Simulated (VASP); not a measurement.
# BaAlSiH (P3m1) in VASP: single point with PBE

Aim: the single point of BaAlSiH with PBE.

Program: VASP 6.6.1. These are calculated values, not measurements. Logs are shortened: lines on timing, memory, paths and dates and some standing lists are left out, and cuts for length are marked.

## Step 1: Starting point

It takes space group P3m1 (No. 156, trigonal). Conventional cell: a = 4.334 Å, b = 4.334 Å, c = 5.263 Å, α = 90.00°, β = 90.00°, γ = 120.00°. Around Ba (site symmetry 3m) lie 3 H at 2.60 Å. Al (site symmetry 3m) is surrounded by 1 H at 1.74 Å. Around Si (site symmetry 3m) lie 3 Al at 2.54 Å. H (site symmetry 3m) has 1 Al at 1.74 Å as nearest neighbours.

The cell comes from a database or a generator and needn't be the stable form of this composition.

## Step 2: Single point, PBE

Input file INCAR:

```
SYSTEM = BaAlSiH
ALGO = Fast ; EDIFF = 1E-7
ENCUT = 520 ; GGA = PE
ISIF = 2 ; ISMEAR = 0
LASPH = .True. ; LCHARG = .False.
LREAL = .False. ; LWAVE = .False.
NBANDS = 17 ; NELM = 100
PREC = Accurate ; SIGMA = 0.1
```

Input file KPOINTS:

```
k-points
0
Gamma
  6 6 4
  0 0 0
```

Input file POSCAR:

```
BaAlSiH
1.0
    4.3342275204      0.0000000000      0.0000000000
   -2.1671137602      3.7535511384      0.0000000000
    0.0000000000      0.0000000000      5.2625520000
Ba Al Si H
1 1 1 1
Direct
    0.0000000000      0.0000000000      0.0004360000
    0.6666666700      0.3333333300      0.4652480000
    0.3333333300      0.6666666700      0.5423070000
    0.6666666700      0.3333333300      0.1349100000
```

Potentials or basis: VASP PAW PBE potentials, release 64 (Ba_sv, Al, Si, H).

Launch:

```bash
> cat potpaw_PBE.64/Ba_sv/POTCAR potpaw_PBE.64/Al/POTCAR potpaw_PBE.64/Si/POTCAR potpaw_PBE.64/H/POTCAR > POTCAR
> mpirun -np 1 vasp_std > vasp.out
```

OUTCAR:

```text
SYSTEM = BaAlSiH
   EDIFF = 1E-7
   ENCUT = 520
   GGA = PE
   ISIF = 2
   ISMEAR = 0
   LASPH = .True.
   LREAL = .False.
   NELM = 100
   PREC = Accurate

 ion  position               nearest neighbor table
   1  0.000  0.000  0.000-   4 2.60   4 2.60   4 2.60   3 3.47   3 3.47   3 3.47   2 3.50   2 3.50
                             2 3.50   2 3.77   2 3.77   2 3.77   3 3.79   3 3.79   3 3.79
   2  0.667  0.333  0.465-   4 1.74   3 2.54   3 2.54   3 2.54   1 3.50   1 3.50   1 3.50   1 3.77
                             1 3.77   1 3.77
   3  0.333  0.667  0.542-   2 2.54   2 2.54   2 2.54   1 3.47   1 3.47   1 3.47   1 3.79   1 3.79
                             1 3.79
   4  0.667  0.333  0.135-   2 1.74   1 2.60   1 2.60   1 2.60

  LATTYP: Found a hexagonal cell.
 ALAT       =     4.3342275204
 C/A-ratio  =     1.2141845289

  Lattice vectors:

 A1 = (   4.3342275204,   0.0000000000,   0.0000000000)
 A2 = (  -2.1671137602,   3.7535511384,   0.0000000000)
 A3 = (   0.0000000000,   0.0000000000,   5.2625520000)

Analysis of symmetry for initial positions (statically):
=====================================================================
 Subroutine PRICEL returns:
 Original cell was already a primitive cell.

 Routine SETGRP: Setting up the symmetry group for a
 hexagonal supercell.

 Subroutine GETGRP returns: Found  6 space group operations
 (whereof  6 operations were pure point group operations)
 out of a pool of 24 trial point group operations.

The static configuration has the point symmetry C_3v.

Analysis of symmetry for dynamics (positions and initial velocities):
=====================================================================
 Subroutine PRICEL returns:
 Original cell was already a primitive cell.

 Routine SETGRP: Setting up the symmetry group for a
 hexagonal supercell.

 Subroutine GETGRP returns: Found  6 space group operations
 (whereof  6 operations were pure point group operations)
 out of a pool of 24 trial point group operations.

The dynamic configuration has the point symmetry C_3v.

 Subroutine INISYM returns: Found  6 space group operations
 (whereof  6 operations are pure point group operations),
 and found     1 'primitive' translations

----------------------------------------------------------------------------------------

                                     Primitive cell

  volume of cell :      85.6151

  direct lattice vectors                    reciprocal lattice vectors
     4.334227520  0.000000000  0.000000000     0.230721621  0.133207190  0.000000000
    -2.167113760  3.753551138  0.000000000     0.000000000  0.266414380  0.000000000
     0.000000000  0.000000000  5.262552000     0.000000000  0.000000000  0.190021875

  length of vectors
     4.334227520  4.334227520  5.262552000     0.266414380  0.266414380  0.190021875

  position of ions in fractional coordinates (direct lattice)
     0.000000000  0.000000000  0.000436000
     0.666666670  0.333333330  0.465248000
     0.333333330  0.666666670  0.542307000
     0.666666670  0.333333330  0.134910000

  ion indices of the primitive-cell ions
   primitive index   ion index
                 1           1
                 2           2
                 3           3
                 4           4

----------------------------------------------------------------------------------------

 KPOINTS: k-points

Automatic generation of k-mesh.
 Grid dimensions read from file:
 generate k-points for:    6    6    4

 Generating k-lattice:

  Cartesian coordinates                     Fractional coordinates (reciprocal lattice)
     0.038453604  0.022201198  0.000000000     0.166666667  0.000000000  0.000000000
     0.000000000  0.044402397  0.000000000     0.000000000  0.166666667  0.000000000
     0.000000000  0.000000000  0.047505469     0.000000000  0.000000000  0.250000000

  Length of vectors
     0.044402397  0.044402397  0.047505469

  Shift w.r.t. Gamma in fractional coordinates (k-lattice)
     0.000000000  0.000000000  0.000000000

 Subroutine IBZKPT returns following result:
 ===========================================

 Found     24 irreducible k-points:

 Following reciprocal coordinates:
            Coordinates               Weight
  0.000000  0.000000  0.000000      1.000000
  0.166667  0.000000  0.000000      6.000000
  0.333333  0.000000  0.000000      6.000000
  0.500000  0.000000  0.000000      3.000000
  0.166667  0.166667  0.000000      6.000000
  0.333333  0.166667  0.000000     12.000000
[... 16 lines left out ...]
  0.333333  0.166667  0.500000     12.000000
  0.333333  0.333333  0.500000      2.000000
   k-points           NKPTS =     24   k-points in BZ     NKDIM =     24   number of bands    NBANDS=     17
   number of dos      NEDOS =    301   number of ions     NIONS =      4
   total plane-waves  NPLWV =  40960
   dimension x,y,z NGX =    32 NGY =   32 NGZ =   40
   dimension x,y,z NGXF=    64 NGYF=   64 NGZF=   80
   ions per type =               1   1   1   1
   NGX,Y,Z   is equivalent  to a cutoff of  12.27, 12.27, 12.64 a.u.
   NGXF,Y,Z  is equivalent  to a cutoff of  24.55, 24.55, 25.27 a.u.
 SYSTEM =  BaAlSiH
   PREC   = accura    normal or accurate (medium, high low for compatibility)
   ISTART =      0    job   : 0-new  1-cont  2-samecut
   ICHARG =      2    charge: 1-file 2-atom 10-const
   ISPIN  =      1    spin polarized calculation?
   LNONCOLLINEAR =      F non collinear calculations
   LSORBIT =      F    spin-orbit coupling
   LASPH  =      T    aspherical Exc in radial PAW
   ENCUT  =  520.0 eV  38.22 Ry    6.18 a.u.   8.06  8.06  9.78*2*pi/ulx,y,z
   NELM   =    100;   NELMIN=  2; NELMDL= -5     # of ELM steps
   EDIFF  = 0.1E-06   stopping-criterion for ELM
   LREAL  =      F    real-space projection
   EDIFFG = 0.1E-05   stopping-criterion for IOM
   NSW    =      0    number of steps for IOM
   IBRION =     -1    ionic relax: 0-MD 1-quasi-New 2-CG
   NFREE  =      0    steps in history (QN), initial steepest desc. (CG)
   ISIF   =      2    stress and relaxation
   ISYM   =      2    0-nonsym 1-usesym 2-fastsym
   POTIM  = 0.5000    time-step for ionic-motion
   TEBEG  =    0.0;   TEEND  =   0.0 temperature during run
   PSTRESS=    0.0 pullay stress
   NELECT =      18.0000    total number of electrons
   NUPDOWN=      -1.0000    fix difference up-down
   EMIN   =  10.00;   EMAX   =-10.00  energy-range for DOS
   EFERMI =   0.00;   METHOD = LEGACY
   ISMEAR =     0;   SIGMA  =   0.10  broadening in eV -4-tet -1-fermi 0-gaus
   EFERMI_NEDOS =   21; number of points for ismear=-14 and -15
   IALGO  =     68    algorithm
   IMIX   =      4    mixing-type and parameters
     AMIX     =   0.40;   BMIX     =  1.00
     AMIX_MAG =   1.60;   BMIX_MAG =  1.00
  volume/ion in A,a.u.               =      21.40       144.44
  Fermi-wavevector in a.u.,A,eV,Ry     =   0.973454  1.839562 12.893058  0.947613
  Thomas-Fermi vector in A             =   2.103835
   LORBIT       =      0    0 simple, 1 ext, 2 COOP (PROOUT), +10 PAW based schemes
   GGA     = PE    functional components
   LHFCALC =     F    Hartree Fock is set to
   AEXX    =    0.0000 exact exchange contribution
   IVDW    =     0    specifies the selected vdW correction
   LEPSILON=     F    determine dielectric tensor
   LRPA    =     F    only Hartree local field effects (RPA)
 non-spin polarized calculation
 RMM-DIIS sequential band-by-band and
 Gauss-broadening in eV      SIGMA  =   0.10
  energy-cutoff  :      520.00
  volume of cell :       85.62
 maximum number of plane-waves:      2320
   NGX = 17   NGY = 17   NGZ = 19

 number of electron      18.0000002 magnetization

 Free energy of the ion-electron system (eV)
  ---------------------------------------------------
  ext. energy  EPLUGINS =         0.00000000
  ---------------------------------------------------
  free energy    TOTEN  =       -16.19336858 eV

  energy without entropy =      -16.19336858  energy(sigma->0) =      -16.19336858

 E-fermi :   4.0186     XC(G=0):  -9.1183

 val. band max:        3.6474932420   @ k =   0.0000   0.0000   0.5000
 cond. band min:       4.4046623997   @ k =   0.5000   0.0000   0.0000
 fundamental gap:      0.7571691577
 Fermi energy:         4.0186403267

 k-point     1 :       0.0000    0.0000    0.0000
  band No.  band energies     occupation
      1     -23.6715      2.00000
      2      -9.0472      2.00000
      3      -8.6884      2.00000
      4      -8.6884      2.00000
      5      -5.0426      2.00000
      6      -0.4053      2.00000
[... 9 lines left out ...]
     16       8.0957      0.00000
     17       8.1695      0.00000

 k-point     2 :       0.1667    0.0000    0.0000
  band No.  band energies     occupation
      1     -23.6596      2.00000
      2      -9.0170      2.00000
      3      -8.8783      2.00000
      4      -8.7211      2.00000
      5      -4.7114      2.00000
      6      -0.5737      2.00000
[... 9 lines left out ...]
     16       8.7305      0.00000
     17       8.7810      0.00000

 k-point     3 :       0.3333    0.0000    0.0000
  band No.  band energies     occupation
      1     -23.6358      2.00000
      2      -9.2229      2.00000
      3      -8.9416      2.00000
      4      -8.7852      2.00000
      5      -3.8856      2.00000
      6      -1.2890      2.00000
[... 9 lines left out ...]
     16      10.3625      0.00000
     17      10.7202      0.00000

 k-point     4 :       0.5000    0.0000    0.0000
  band No.  band energies     occupation
      1     -23.6238      2.00000
      2      -9.3732      2.00000
      3      -8.9076      2.00000
      4      -8.8166      2.00000
      5      -3.1118      2.00000
      6      -2.0924      2.00000
[... 9 lines left out ...]
     16      11.5877      0.00000
     17      11.9808      0.00000
[... 343 lines left out ...]
      1     -23.6395      2.00000
      2      -9.1238      2.00000
      3      -9.0551      2.00000
      4      -8.7932      2.00000
      5      -3.8749      2.00000
      6      -1.0221      2.00000
[... 9 lines left out ...]
     16       9.8245      0.00000
     17      10.3469      0.00000

 k-point    23 :       0.3333    0.1667    0.5000
  band No.  band energies     occupation
      1     -23.6218      2.00000
      2      -9.2462      2.00000
      3      -9.0111      2.00000
      4      -8.8940      2.00000
      5      -3.4422      2.00000
      6      -1.5863      2.00000
[... 9 lines left out ...]
     16       9.8066      0.00000
     17      10.1788      0.00000

 k-point    24 :       0.3333    0.3333    0.5000
  band No.  band energies     occupation
      1     -23.6159      2.00000
      2      -9.1826      2.00000
      3      -9.0579      2.00000
      4      -8.9802      2.00000
      5      -3.0469      2.00000
      6      -2.1447      2.00000
[... 9 lines left out ...]
     16       8.9264      0.00000
     17       9.5100      0.00000

------------------------ aborting loop because EDIFF is reached ----------------------------------------

  FORCE on cell =-STRESS in cart. coord.  units (eV):
  Direction    XX          YY          ZZ          XY          YZ          ZX
  --------------------------------------------------------------------------------------
  -------------------------------------------------------------------------------------
  Total        0.0167324      0.0167324     -0.1200777      0.0000000      0.0000000      0.0000000
  in kB        0.3131253      0.3131253     -2.2471012      0.0000000      0.0000000      0.0000000
  external PRESSURE =      -0.5402835 kB  Pullay stress =       0.0000000 kB

 VOLUME and BASIS-vectors are now :
 -----------------------------------------------------------------------------
  energy-cutoff  :      520.00
  volume of cell :       85.62
      direct lattice vectors                 reciprocal lattice vectors
     4.334227520  0.000000000  0.000000000     0.230721621  0.133207190  0.000000000
    -2.167113760  3.753551138  0.000000000     0.000000000  0.266414380  0.000000000
     0.000000000  0.000000000  5.262552000     0.000000000  0.000000000  0.190021875

 POSITION                                       TOTAL-FORCE (eV/Angst)
 -----------------------------------------------------------------------------------
      0.00000      0.00000      0.00229         0.000000      0.000000      0.017077
      2.16711      1.25118      2.44839         0.000000      0.000000      0.005391
     -0.00000      2.50237      2.85392        -0.000000      0.000000      0.012936
      2.16711      1.25118      0.70997         0.000000     -0.000000     -0.035404
 -----------------------------------------------------------------------------------
    total drift:                                0.000001     -0.000000     -0.000164

  FREE ENERGIE OF THE ION-ELECTRON SYSTEM (eV)
  ---------------------------------------------------
  free  energy   TOTEN  =       -16.1933685801 eV

  energy  without entropy=      -16.1933685793  energy(sigma->0) =      -16.19336858
```

Run time: 24 s. Hardware: 1 thread of Intel Xeon Platinum 8488C (Sapphire Rapids), shared host; peak memory 0.22 GiB.

What came out:

* Free energy: -16.1934 eV
* Pressure: -0.1 GPa
* Largest force: 0.035 eV/Å
* Band gap on the k mesh: 0.76 eV, indirect (least direct gap 1.27 eV)

Forces in eV/Å, atoms in the order of the input:
```
Ba   0.000  0.000  0.017
Al   0.000  0.000  0.005
Si   0.000  0.000  0.013
H    0.000  0.000 -0.035
```

Stress tensor (GPa, compression positive):
```
 0.03  0.00  0.00
 0.00  0.03  0.00
 0.00  0.00 -0.22
```

Levels at points of the mesh, in eV from the valence-band top:
| k point | band 5 | band 6 | band 7 | band 8 | band 9 | band 10 | band 11 | band 12 | band 13 | band 14 |
| --- | --- | --- | --- | --- | --- | --- | --- | --- | --- | --- |
| (0.00, 0.00, 0.00) | -8.69 | -4.05 | -0.76 | -0.45 | -0.45 | 1.36 | 3.19 | 3.19 | 4.15 | 4.15 |
| (0.50, 0.00, 0.00) | -6.76 | -5.74 | -3.03 | -1.11 | -0.52 | 0.76 | 2.38 | 2.98 | 3.51 | 5.83 |
| (0.00, 0.00, 0.50) | -7.87 | -5.10 | -0.11 | -0.11 | 0.00 | 1.80 | 1.89 | 1.89 | 2.64 | 2.64 |
| (0.50, 0.00, 0.50) | -7.14 | -5.17 | -3.21 | -1.57 | -0.75 | 1.64 | 3.35 | 3.95 | 5.33 | 5.89 |

Caveat: spin-orbit coupling is left out, which moves the levels of the heavy elements. A k mesh can miss the band edges.
